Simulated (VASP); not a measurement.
# PIr2: the relaxed cell at several levels of theory, part 2 of 2

How much does the relaxed cell of PIr2 depend on the functional? The starting structure is a measured crystal structure from the Crystallography Open Database. The first relaxation on each setting starts from this cell expanded by 3 % in volume.

VASP 6.6.1.

Results so far: PBEsol 14.17 Å³ an atom; LDA 14.00 Å³ an atom; PBE 14.55 Å³ an atom; PBEsol + D3(BJ) 13.86 Å³ an atom.

## (6) Relaxation with r2SCAN

Level of this step: r2SCAN; plane waves and PAW (Ir, P) (VASP).

r2SCAN adds the kinetic-energy density, costs more than a GGA and is run with LASPH. This run starts from the cell of an earlier relaxation, which isn't shown; the restart sets up the plane waves anew.

Contents of INCAR:

```
SYSTEM = PIr2
PREC = Accurate
ENCUT = 450
EDIFF = 1E-06
NELM = 100
ISMEAR = 1
SIGMA = 0.15
LREAL = .FALSE.
ALGO = Normal
METAGGA = R2SCAN
LASPH = .TRUE.
NBANDS = 17
LORBIT = 11
LWAVE = .FALSE.
LCHARG = .FALSE.
KPAR = 4
IBRION = 2
NSW = 50
ISIF = 3
EDIFFG = -0.006
```

Contents of POSCAR:

```
PIr2
1.0
    0.0000000000      2.7784318931      2.7784318931
    2.7784318931      0.0000000000      2.7784318931
    2.7784318931      2.7784318931      0.0000000000
Ir P
2 1
Direct
    0.7500000000      0.7500000000      0.7500000000
    0.2500000000      0.2500000000      0.2500000000
    0.0000000000      0.0000000000      0.0000000000
```

Contents of KPOINTS:

```
Automatic mesh
0
Gamma
12 12 12
0 0 0
```

Potentials, in the order of the species: Ir and P (PBE family, release 64).

On the command line:

```sh
> mpirun -np 4 vasp_std
```

Log:

```text
[banner, memory and clock lines left out]
running    4 mpi-ranks, on    1 nodes
[...]
[... a notice as in an earlier step ...]

 LDA part: xc-table for (None), standard interpolation
 POSCAR, INCAR and KPOINTS ok, starting setup
[...]
entering main loop
       N       E                     dE             d eps       ncg     rms          rms(c)
DAV:   1     0.816774236443E+02    0.81677E+02   -0.97806E+03  2448   0.116E+03
DAV:   2    -0.111399936219E+03   -0.19308E+03   -0.18383E+03  2454   0.342E+02
DAV:   3    -0.120494500747E+03   -0.90946E+01   -0.89416E+01  3186   0.783E+01
DAV:   4    -0.120669969286E+03   -0.17547E+00   -0.17510E+00  2981   0.108E+01
[...]
DAV:  11    -0.115127653961E+03    0.36387E-05   -0.13557E-05  3471   0.351E-02    0.136E-02
DAV:  12    -0.115127650869E+03    0.30921E-05   -0.33375E-06  2928   0.182E-02    0.233E-03
DAV:  13    -0.115127650512E+03    0.35619E-06   -0.50274E-07  1534   0.905E-03
   1 F= -.11512765E+03 E0= -.11512742E+03  d E =-.115128E+03
[...]
reached required accuracy - stopping structural energy minimisation
```

Elapsed: 31 s, on 4 MPI ranks of Intel Xeon Platinum 8559C (Emerald Rapids), shared host; peak memory 0.71 GiB.

OUTCAR, selected parts (step 6):

```text
  Total        0.0092507      0.0092507      0.0092507     -0.0000000     -0.0000000      0.0000000
  in kB        0.3455045      0.3455045      0.3455045     -0.0000000     -0.0000000      0.0000000
  external PRESSURE =       0.3455045 kB  Pullay stress =       0.0000000 kB

 POSITION                                       TOTAL-FORCE (eV/Angst)
 -----------------------------------------------------------------------------------
      4.16765      4.16765      4.16765        -0.000000     -0.000000     -0.000000
      1.38922      1.38922      1.38922         0.000000      0.000000      0.000000
      0.00000      0.00000      0.00000        -0.000000     -0.000000     -0.000000
 -----------------------------------------------------------------------------------
    total drift:                                0.000000      0.000000      0.000000

  FREE ENERGIE OF THE ION-ELECTRON SYSTEM (eV)
  ---------------------------------------------------
  free  energy   TOTEN  =      -115.1276505124 eV

  energy  without entropy=     -115.1269631130  energy(sigma->0) =     -115.12742138

[... 2 parts as in an earlier step ...]

[... 2 further parts left out ...]
[key lines of the parts left out:]
E-fermi :   9.6609
```

With r2SCAN the relaxed cell holds 14.299 Å³ an atom, +1.19 % against the measured cell, with a = 5.557 Å. That is +0.93 % from PBEsol. Pressures at 0.985 and 1.015 times this volume, from two more relaxations that aren't shown, give a bulk modulus of 302.4 GPa.

## (7) Relaxation with r2SCAN + rVV10

rVV10 adds a nonlocal correlation energy for dispersion. This run starts from the cell of an earlier relaxation, which isn't shown; the restart sets up the plane waves anew.

Changes to INCAR since step 6:

```diff
@@ -10,2 +10,6 @@
 METAGGA = R2SCAN
+LUSE_VDW = .TRUE.
+IVDW_NL = 2
+BPARAM = 11.95
+CPARAM = 0.0093
 LASPH = .TRUE.
```

Contents of POSCAR:

```
PIr2
1.0
    0.0000000000      2.7744600747      2.7744600747
    2.7744600747      0.0000000000      2.7744600747
    2.7744600747      2.7744600747      0.0000000000
Ir P
2 1
Direct
    0.7500000000      0.7500000000      0.7500000000
    0.2500000000      0.2500000000      0.2500000000
    0.0000000000      0.0000000000      0.0000000000
```

KPOINTS is that of step 6.

On the command line:

```sh
> mpirun -np 4 vasp_std
```

Log:

```text
[banner, memory and clock lines left out]
running    4 mpi-ranks, on    1 nodes
[...]
|                                                                             |
|               ----> ADVICE to this user running VASP <----                  |
|                                                                             |
|     You have switched on vdW-DFT.                                           |
|     This routine was written and supplied by Jiri Klimes. We recommend      |
|     that you carefully read and cite the following publications:            |
|       J. Klimes, D.R. Bowler, A. Michelides                                 |
|          J. Phys.: Cond Matt. 22 022201 (2010)                              |
|       J. Klimes, D.R. Bowler, A. Michelides                                 |
|          Phys. Rev. B. 83, 195131 (2011)                                    |
|     and references therein.                                                 |
|                                                                             |

[...]
DAV:  11    -0.114777969768E+03    0.26393E-05   -0.12710E-05  3345   0.336E-02    0.137E-02
Total rVV10 correction in eV:      0.3483280    30.3482853
Total rVV10 correction in eV:      0.3483280    30.3482853
Total rVV10 correction in eV:      0.3483280    30.3482853
Total rVV10 correction in eV:      0.3483280    30.3482853
DAV:  12    -0.114777966309E+03    0.34587E-05   -0.36634E-06  3047   0.188E-02    0.245E-03
Total rVV10 correction in eV:      0.3483256    30.3482853
Total rVV10 correction in eV:      0.3483256    30.3482853
Total rVV10 correction in eV:      0.3483256    30.3482853
Total rVV10 correction in eV:      0.3483256    30.3482853
DAV:  13    -0.114777966009E+03    0.29940E-06   -0.55158E-07  1492   0.922E-03
Total rVV10 correction in eV:      0.3483270    30.3482853
Total rVV10 correction in eV:      0.3483270    30.3482853
Total rVV10 correction in eV:      0.3483270    30.3482853
Total rVV10 correction in eV:      0.3483270    30.3482853
Total rVV10 correction in eV:      0.3483264    30.3482853
Total rVV10 correction in eV:      0.3483264    30.3482853
Total rVV10 correction in eV:      0.3483264    30.3482853
Total rVV10 correction in eV:      0.3483264    30.3482853
   1 F= -.11477797E+03 E0= -.11477777E+03  d E =-.114778E+03
[...]
reached required accuracy - stopping structural energy minimisation
```

Run time: 50 s. Hardware: 4 MPI ranks; peak memory 1.1 GiB; 3.3 min of CPU time.

From OUTCAR (step 7):

```text
  Total        0.0002363      0.0002363      0.0002363     -0.0000000     -0.0000000      0.0000000
  in kB        0.0088648      0.0088648      0.0088648     -0.0000000     -0.0000000      0.0000000
  external PRESSURE =       0.0088648 kB  Pullay stress =       0.0000000 kB

 POSITION                                       TOTAL-FORCE (eV/Angst)
 -----------------------------------------------------------------------------------
      4.16169      4.16169      4.16169         0.000000      0.000000      0.000000
      1.38723      1.38723      1.38723        -0.000000     -0.000000     -0.000000
      0.00000      0.00000      0.00000         0.000000      0.000000      0.000000
 -----------------------------------------------------------------------------------
    total drift:                                0.000000      0.000000     -0.000000

  FREE ENERGIE OF THE ION-ELECTRON SYSTEM (eV)
  ---------------------------------------------------
  free  energy   TOTEN  =      -114.7779660095 eV

  energy  without entropy=     -114.7773651574  energy(sigma->0) =     -114.77776573

[... 2 parts as in an earlier step ...]

[... 2 further parts left out ...]
[key lines of the parts left out:]
E-fermi :   9.7184
```

With r2SCAN + rVV10 the relaxed cell holds 14.238 Å³ an atom, +0.76 % against the measured cell, with a = 5.549 Å. That is +0.49 % from PBEsol. Pressures at 0.985 and 1.015 times this volume, from two more relaxations that aren't shown, give a bulk modulus of 308.3 GPa.

## (8) Relaxation with vdW-DF-cx

vdW-DF-cx takes its exchange from the same plasmon model as its correlation. This run starts from the cell of an earlier relaxation, which isn't shown; the restart sets up the plane waves anew.

Changes to INCAR since step 7:

```diff
@@ -9,7 +9,5 @@
 ALGO = Normal
-METAGGA = R2SCAN
+GGA = CX
+AGGAC = 0
 LUSE_VDW = .TRUE.
-IVDW_NL = 2
-BPARAM = 11.95
-CPARAM = 0.0093
 LASPH = .TRUE.
```

Contents of POSCAR:

```
PIr2
1.0
    0.0000000000      2.7790512254      2.7790512254
    2.7790512254      0.0000000000      2.7790512254
    2.7790512254      2.7790512254      0.0000000000
Ir P
2 1
Direct
    0.7500000000      0.7500000000      0.7500000000
    0.2500000000      0.2500000000      0.2500000000
    0.0000000000      0.0000000000      0.0000000000
```

KPOINTS is that of step 7.

On the command line:

```sh
> mpirun -np 4 vasp_std
```

Log:

```text
[banner, memory and clock lines left out]
running    4 mpi-ranks, on    1 nodes
[...]
[... a notice as in an earlier step ...]

 [... a notice as in an earlier step ...]

 LDA part: xc-table for (Slater+PW92), standard interpolation
 POSCAR, INCAR and KPOINTS ok, starting setup
[...]
entering main loop
       N       E                     dE             d eps       ncg     rms          rms(c)
DAV:   1     0.176008395485E+03    0.17601E+03   -0.94552E+03  2448   0.112E+03
DAV:   2    -0.109344098965E+02   -0.18694E+03   -0.17840E+03  2450   0.335E+02
DAV:   3    -0.198988323455E+02   -0.89644E+01   -0.87872E+01  3293   0.758E+01
DAV:   4    -0.200573443855E+02   -0.15851E+00   -0.15818E+00  2990   0.104E+01
[...]
DAV:  10    -0.190051742159E+02    0.50369E-04   -0.44909E-04  3235   0.208E-01    0.365E-02
DAV:  11    -0.190051653696E+02    0.88463E-05   -0.31171E-05  3209   0.568E-02    0.276E-02
DAV:  12    -0.190051646858E+02    0.68385E-06   -0.28149E-06  3046   0.105E-02
   1 F= -.19005165E+02 E0= -.19005109E+02  d E =-.190052E+02
[...]
reached required accuracy - stopping structural energy minimisation
```

The job ended after 30 s (4 MPI ranks; peak memory 1.3 GiB; 2 min of CPU time).

Parts of OUTCAR (step 8):

```text
  Total        0.0076030      0.0076030      0.0076030      0.0000000     -0.0000000      0.0000000
  in kB        0.2837777      0.2837777      0.2837777      0.0000000     -0.0000000      0.0000000
  external PRESSURE =       0.2837777 kB  Pullay stress =       0.0000000 kB

 POSITION                                       TOTAL-FORCE (eV/Angst)
 -----------------------------------------------------------------------------------
      4.16858      4.16858      4.16858        -0.000000     -0.000000     -0.000000
      1.38953      1.38953      1.38953         0.000000      0.000000      0.000000
      0.00000      0.00000      0.00000        -0.000000      0.000000     -0.000000
 -----------------------------------------------------------------------------------
    total drift:                                0.000000      0.000000     -0.000000

  FREE ENERGIE OF THE ION-ELECTRON SYSTEM (eV)
  ---------------------------------------------------
  free  energy   TOTEN  =       -19.0051646858 eV

  energy  without entropy=      -19.0049972364  energy(sigma->0) =      -19.00510887

[... 2 parts as in an earlier step ...]

[... 2 further parts left out ...]
[key lines of the parts left out:]
E-fermi :   9.6808
```

With vdW-DF-cx the relaxed cell holds 14.309 Å³ an atom, +1.26 % against the measured cell, with a = 5.558 Å. That is +0.99 % from PBEsol. Pressures at 0.985 and 1.015 times this volume, from two more relaxations that aren't shown, give a bulk modulus of 297.9 GPa.

## (9) Relaxation with AM05

AM05 is built from the electron gas and the surface model, and does well on lattice constants. This run starts from the cell of an earlier relaxation, which isn't shown; the restart sets up the plane waves anew.

Changes to INCAR since step 8:

```diff
@@ -9,7 +9,5 @@
 ALGO = Normal
-GGA = CX
-AGGAC = 0
-LUSE_VDW = .TRUE.
+GGA = AM
+NBANDS = 17
 LASPH = .TRUE.
-NBANDS = 17
 LORBIT = 11
```

Contents of POSCAR:

```
PIr2
1.0
    0.0000000000      2.7631767999      2.7631767999
    2.7631767999      0.0000000000      2.7631767999
    2.7631767999      2.7631767999      0.0000000000
Ir P
2 1
Direct
    0.7500000000      0.7500000000      0.7500000000
    0.2500000000      0.2500000000      0.2500000000
    0.0000000000      0.0000000000      0.0000000000
```

KPOINTS is that of step 8.

On the command line:

```sh
> mpirun -np 4 vasp_std
```

Log:

```text
[... set-up lines as in an earlier step ...]
 entering main loop
       N       E                     dE             d eps       ncg     rms          rms(c)
DAV:   1     0.169073711673E+03    0.16907E+03   -0.95041E+03  2448   0.112E+03
DAV:   2    -0.177730527585E+02   -0.18685E+03   -0.17816E+03  2457   0.336E+02
DAV:   3    -0.269288011335E+02   -0.91557E+01   -0.89479E+01  3264   0.752E+01
DAV:   4    -0.271019688408E+02   -0.17317E+00   -0.17255E+00  2990   0.106E+01
[...]
DAV:  10    -0.259983037823E+02    0.16566E-03   -0.46676E-04  3109   0.248E-01    0.643E-02
DAV:  11    -0.259982847877E+02    0.18995E-04   -0.46579E-05  3028   0.588E-02    0.335E-02
DAV:  12    -0.259982850581E+02   -0.27038E-06   -0.47902E-06  3094   0.139E-02
   1 F= -.25998285E+02 E0= -.25998262E+02  d E =-.259983E+02
[...]
reached required accuracy - stopping structural energy minimisation
```

Run time: 8.8 s. Hardware: 4 MPI ranks; peak memory 0.69 GiB.

Parts of OUTCAR (step 9):

```text
  Total       -0.0060408     -0.0060408     -0.0060408      0.0000000     -0.0000000     -0.0000000
  in kB       -0.2293772     -0.2293772     -0.2293772      0.0000000     -0.0000000     -0.0000000
  external PRESSURE =      -0.2293772 kB  Pullay stress =       0.0000000 kB

 POSITION                                       TOTAL-FORCE (eV/Angst)
 -----------------------------------------------------------------------------------
      4.14477      4.14477      4.14477         0.000000      0.000000      0.000000
      1.38159      1.38159      1.38159        -0.000000     -0.000000     -0.000000
      0.00000      0.00000      0.00000         0.000000      0.000000     -0.000000
 -----------------------------------------------------------------------------------
    total drift:                                0.000000      0.000000     -0.000000

  FREE ENERGIE OF THE ION-ELECTRON SYSTEM (eV)
  ---------------------------------------------------
  free  energy   TOTEN  =       -25.9982850581 eV

  energy  without entropy=      -25.9982146649  energy(sigma->0) =      -25.99826159

[... 2 parts as in an earlier step ...]

[... 2 further parts left out ...]
[key lines of the parts left out:]
E-fermi :   9.8924
```

With AM05 the relaxed cell holds 14.065 Å³ an atom, -0.47 % against the measured cell, with a = 5.526 Å. That is -0.73 % from PBEsol. Pressures at 0.985 and 1.015 times this volume, from two more relaxations that aren't shown, give a bulk modulus of 311.9 GPa.

## (10) The runs compared

| level | volume (Å³/atom) | against the measured cell (%) | a (Å) | bulk modulus (GPa) | pressure left (GPa) | core minutes |
| --- | --- | --- | --- | --- | --- | --- |
| PBEsol | 14.168 | 0.26 | 5.5398 | 306.9 | 0.0 | 1.85 |
| LDA | 13.996 | -0.96 | 5.5173 | 317.0 | -0.06 | 2.11 |
| PBE | 14.555 | 3.0 | 5.5898 | 278.7 | 0.0 | 0.533 |
| PBEsol + D3(BJ) | 13.856 | -1.95 | 5.4988 | 327.8 | 0.03 | 3.05 |
| r2SCAN | 14.299 | 1.19 | 5.5569 | 302.4 | 0.03 | 8.13 |
| r2SCAN + rVV10 | 14.238 | 0.76 | 5.5489 | 308.3 | 0.0 | 14.3 |
| vdW-DF-cx | 14.309 | 1.26 | 5.5581 | 297.9 | 0.03 | 8.47 |
| AM05 | 14.065 | -0.47 | 5.5264 | 311.9 | -0.02 | 2.45 |

Core minutes are wall time times ranks, summed over the relaxations behind a row (those for a bulk modulus apart), on shared hosts.

## (11) Outcome

```yaml
volume_pbesol: 14.17 Å³/atom
volume_lda: 14.00 Å³/atom
volume_pbe: 14.55 Å³/atom
volume_pbesol_d3_bj: 13.86 Å³/atom
volume_r2scan: 14.30 Å³/atom
volume_r2scan_rvv10: 14.24 Å³/atom
volume_vdw_df_cx: 14.31 Å³/atom
volume_am05: 14.06 Å³/atom
```

In words: Across 8 levels the volume of PIr2 spans 5.0 %, from 13.86 Å³ an atom (PBEsol + D3(BJ)) to 14.55 Å³ (PBE). Against the measured volume of the starting structure, PBEsol comes nearest (+0.3 %) and PBE lies farthest (+3.0 %). The measured cell holds zero-point expansion and, unless it was taken cold, thermal expansion, which the runs lack, so small differences decide nothing. Adding D3(BJ) to PBEsol changes the volume by -2.2 %. Adding rVV10 to r2SCAN changes the volume by -0.4 %. The bulk modulus goes from 278.7 GPa (PBE) to 327.8 GPa (PBEsol + D3(BJ)). Spin-orbit coupling is left out of all runs, which can matter with elements this heavy. All runs keep the symmetry of the start, so they can't find a distortion of lower symmetry. Further runs on this material are not shown.

[Lines on the potential files, build, host, timing and source positions are cut from VASP's logs without a mark.]

[Logs are printed without paths, hosts, clocks, repeated set-up lines and the standing remarks that a program may print on its own settings, such as how far it seeks lower states.]

[Hosts, paths, dates, database ids (printed as entryN), source tags and the programs' standing remarks are cut or masked in the printed files.]
